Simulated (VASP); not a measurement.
# InP: optical spectrum

What does the band structure of InP give for its optical response? The cell is of the zinc-blende type, one of the forms listed for this formula. Left out of this account: 1 further run (dielectric: left out by a picked rule on small gaps (direct gap under 1 eV, or under 0.5 eV with spin-orbit coupling)). The start is a cell from a database of measured crystal structures.

Main program and level: VASP 6.6.1; PBE; plane waves and PAW (In_d, P), in the first sound run; inputs show where later runs differ.

This is a report of a sequence of runs, with most program output left out.

The database entry behind the starting cell differs from later determinations by our own check (0.1 to 0.3 % short, probably kX units), so it need not match the best structure at ambient conditions.

### Step 1. The structure

Symmetry: F-43m, No. 216, cubic system. The conventional cell has a = 5.861 Å, b = 5.861 Å, c = 5.861 Å, α = 90.00°, β = 90.00°, γ = 90.00°. Nearest to In lie 4 P at 2.54 Å. Nearest to P lie 4 In at 2.54 Å. Farther neighbours are not listed.

### Step 2. Ground state

The ground state comes first.

Contents of INCAR:

```
SYSTEM = InP
PREC = Accurate
ENCUT = 400
EDIFF = 1E-07
NELM = 100
ISMEAR = 0
SIGMA = 0.05
LREAL = .FALSE.
ALGO = Normal
GGA = PE
NBANDS = 15
LORBIT = 11
LWAVE = .FALSE.
LCHARG = .FALSE.
KPAR = 4
```

Contents of POSCAR:

```
InP
1.0
    0.0000000000      2.9305000000      2.9305000000
    2.9305000000      0.0000000000      2.9305000000
    2.9305000000      2.9305000000      0.0000000000
In P
1 1
Direct
    0.0000000000      0.0000000000      0.0000000000
    0.7500000000      0.7500000000      0.7500000000
```

Contents of KPOINTS:

```
Automatic mesh
0
Gamma
7 7 7
0 0 0
```

Potentials, in the order of the species: In_d and P (PBE family, release 64).

On the command line:

```console
> mpirun -np 4 vasp_std
```

It took 2.6 s on 4 MPI ranks of Intel Xeon 6975P-C (Granite Rapids), shared host; peak memory 0.56 GiB; 8.1 s of CPU time.

The gap is read on the k-mesh alone, so it is an upper bound where the band edges lie off the mesh.

Numbers from this step:

```
free energy (TOTEN)            : -8.377 eV
Fermi energy                   : 5.454 eV
pressure                       : 3.278 GPa
gap on the k-mesh              : 0.7108 eV
least direct gap on the k-mesh : 0.7108 eV
```

The cell has a gap of 0.711 eV on this mesh and a pressure of +3.3 GPa, which holds the misfit of the given cell and coordinates with this functional, and any error of cutoff, mesh and data sets. Spin-orbit coupling is left out, which can shift or reorder these edges.

### Step 3. Spectrum

LOPTICS sums the direct transitions; the mesh is finer and NBANDS larger than for the ground state.

Changes to INCAR since step 2:

```diff
@@ -10,4 +10,3 @@
 GGA = PE
-NBANDS = 15
-LORBIT = 11
+NBANDS = 32
 LWAVE = .FALSE.
@@ -15 +14,4 @@
 KPAR = 4
+LOPTICS = .TRUE.
+NEDOS = 2000
+CSHIFT = 0.15
```

POSCAR is that of step 2.

Contents of KPOINTS:

```
Automatic mesh
0
Gamma
10 10 10
0 0 0
```

On the command line:

```console
> mpirun -np 4 vasp_std
```

The job ended after 6.8 s (4 MPI ranks; peak memory 0.82 GiB; 26 s of CPU time).

These are independent-particle spectra without excitons or local fields, and fine structure depends on the mesh and on CSHIFT.

This step gave:

* free energy (TOTEN): -8.382 eV
* Fermi energy: 5.396 eV
* pressure: 3.285 GPa
* gap on the k-mesh: 0.7118 eV
* least direct gap on the k-mesh: 0.7118 eV

The imaginary dielectric function, xx has structure finer than the step of the table below, so its rows give means over 1 eV, whole bins alone (the curve runs from 0 to 25.0 eV). Peaks (eV: height): 0.7: 4.33, 4.2: 24.5, 5.0: 16.9.

Absorption under the direct gap is the tail of the CSHIFT broadening, and fine structure depends on the mesh. The imaginary dielectric function, xx by photon energy; means over each step:

```
photon energy (eV)  imaginary dielectric function, xx
                 1                               2.27
                 2                               5.68
                 3                               9.10
                 4                               15.7
                 5                               12.4
                 6                               7.57
                 7                               4.23
                 8                               2.57
                 9                               1.74
                10                               1.15
                11                              0.740
                12                              0.545
                13                              0.423
                14                              0.277
                15                              0.235
                16                              0.251
                17                              0.313
                18                              0.276
                19                              0.360
                20                              0.300
                21                              0.218
                22                              0.172
                23                              0.200
                24                              0.177
```

Table of real dielectric function, xx by photon energy:

```
photon energy (eV)  real dielectric function, xx
               0.0                          12.9
               0.5                          13.9
               1.0                          10.9
               1.5                          14.0
               2.0                          14.9
               2.5                          10.4
               3.0                          11.6
               3.5                          9.55
               4.0                          13.6
               4.5                         -2.65
               5.0                         -1.25
               5.5                         -2.77
               6.0                         -4.35
               6.5                         -4.19
               7.0                         -4.02
               7.5                         -3.12
               8.0                         -2.77
               8.5                         -2.39
               9.0                         -1.82
               9.5                         -1.87
              10.0                         -1.37
              10.5                         -1.37
              11.0                         -1.05
              11.5                        -0.846
              12.0                        -0.614
              12.5                        -0.490
              13.0                        -0.406
              13.5                        -0.271
              14.0                        -0.119
              14.5                        0.0215
              15.0                        0.0986
              15.5                         0.217
              16.0                         0.349
              16.5                         0.353
              17.0                         0.370
              17.5                         0.369
              18.0                         0.509
              18.5                         0.522
              19.0                         0.471
              19.5                         0.474
              20.0                         0.413
              20.5                         0.458
              21.0                         0.522
              21.5                         0.507
              22.0                         0.593
              22.5                         0.631
              23.0                         0.628
              23.5                         0.648
              24.0                         0.685
              24.5                         0.725
```

### Step 4. Spectrum at PBE+SOC

This step: PBE, spin-orbit coupling; plane waves and PAW (In_d, P) (VASP 6.6.1).

The spectrum is made again with PBE and spin-orbit coupling, on a coarser mesh.

Changes to INCAR since step 3:

```diff
@@ -10,3 +10,8 @@
 GGA = PE
-NBANDS = 32
+LNONCOLLINEAR = .TRUE.
+MAGMOM = 0 0 0 0 0 0
+NBANDS = 64
+GGA_COMPAT = .FALSE.
+LASPH = .TRUE.
+LSORBIT = .TRUE.
 LWAVE = .FALSE.
```

POSCAR is that of step 3.

Contents of KPOINTS:

```
Automatic mesh
0
Gamma
8 8 8
0 0 0
```

On the command line:

```console
> mpirun -np 4 vasp_ncl
```

It took 30 s on 4 MPI ranks; peak memory 1.6 GiB; 1.9 min of CPU time.

LASPH is switched on together with spin-orbit coupling, so the change from the scalar run holds both.

This step gave:

```
free energy (TOTEN)            : -8.417 eV
Fermi energy                   : 5.416 eV
pressure                       : 3.223 GPa
gap on the k-mesh              : 0.6832 eV
least direct gap on the k-mesh : 0.6832 eV
```

On-site spin-orbit energy by atom:

```
atom  on-site spin-orbit energy (eV)
 In1                         -0.0715
  P2                         -0.0011
```

The imaginary dielectric function, xx has structure finer than the step of the table below, so its rows give means over 1 eV, whole bins alone (the curve runs from 0 to 25.0 eV). Peaks (eV: height): 0.7: 7.83, 2.4: 13.4, 3.5: 14.2, 4.2: 24.1, 5.5: 15.5.

Absorption under the direct gap is the tail of the CSHIFT broadening, and fine structure depends on the mesh. The imaginary dielectric function, xx by photon energy; means over each step:

```
photon energy (eV)  imaginary dielectric function, xx
                 1                               3.49
                 2                               6.92
                 3                               8.94
                 4                               16.1
                 5                               11.4
                 6                               8.40
                 7                               4.03
                 8                               2.63
                 9                               1.75
                10                               1.16
                11                              0.727
                12                              0.559
                13                              0.400
                14                              0.303
                15                              0.238
                16                              0.252
                17                              0.307
                18                              0.288
                19                              0.354
                20                              0.292
                21                              0.213
                22                              0.192
                23                              0.190
                24                              0.183
```

The real dielectric function, xx by photon energy:

```
photon energy (eV)  real dielectric function, xx
                 0                          14.9
                 1                          9.78
                 2                          12.7
                 3                          12.2
                 4                          11.5
                 5                        -0.930
                 6                         -6.25
                 7                         -3.97
                 8                         -2.49
                 9                         -2.24
                10                         -1.12
                11                         -1.14
                12                        -0.578
                13                        -0.369
                14                        -0.138
                15                        0.0643
                16                         0.359
                17                         0.385
                18                         0.488
                19                         0.491
                20                         0.431
                21                         0.475
                22                         0.622
                23                         0.632
                24                         0.695
```

### Step 5. Outcome

| Quantity | Value |
| --- | --- |
| PBE, independent particles | eps xx at zero frequency 12.9, centre of weight of eps2 xx, over the range kept, at 5.41 eV, mesh 10×10×10 (not shown to be converged at so small a direct gap) |
| PBE with spin-orbit coupling, independent particles | eps xx at zero frequency 14.9, centre of weight of eps2 xx, over the range kept, at 5.26 eV, mesh 8×8×8 (not shown to be converged at so small a direct gap) |

What this shows: Excitons and quasiparticle shifts are absent, so the onset can't be set against measurement and its shape can differ. The given cell is kept, although it stands at +3.3 GPa at PBE and ENCUT = 400 eV, which holds the mismatch of the given cell with this functional and any basis-set error.

[Lines on the potential files, build, host, timing and source positions are cut from VASP's logs without a mark.]

[Logs are printed without paths, hosts, clocks, repeated set-up lines and the standing remarks that a program may print on its own settings, such as how far it seeks lower states.]

[Hosts, paths, dates, database ids (printed as entryN), source tags and the programs' standing remarks are cut or masked in the printed files.]
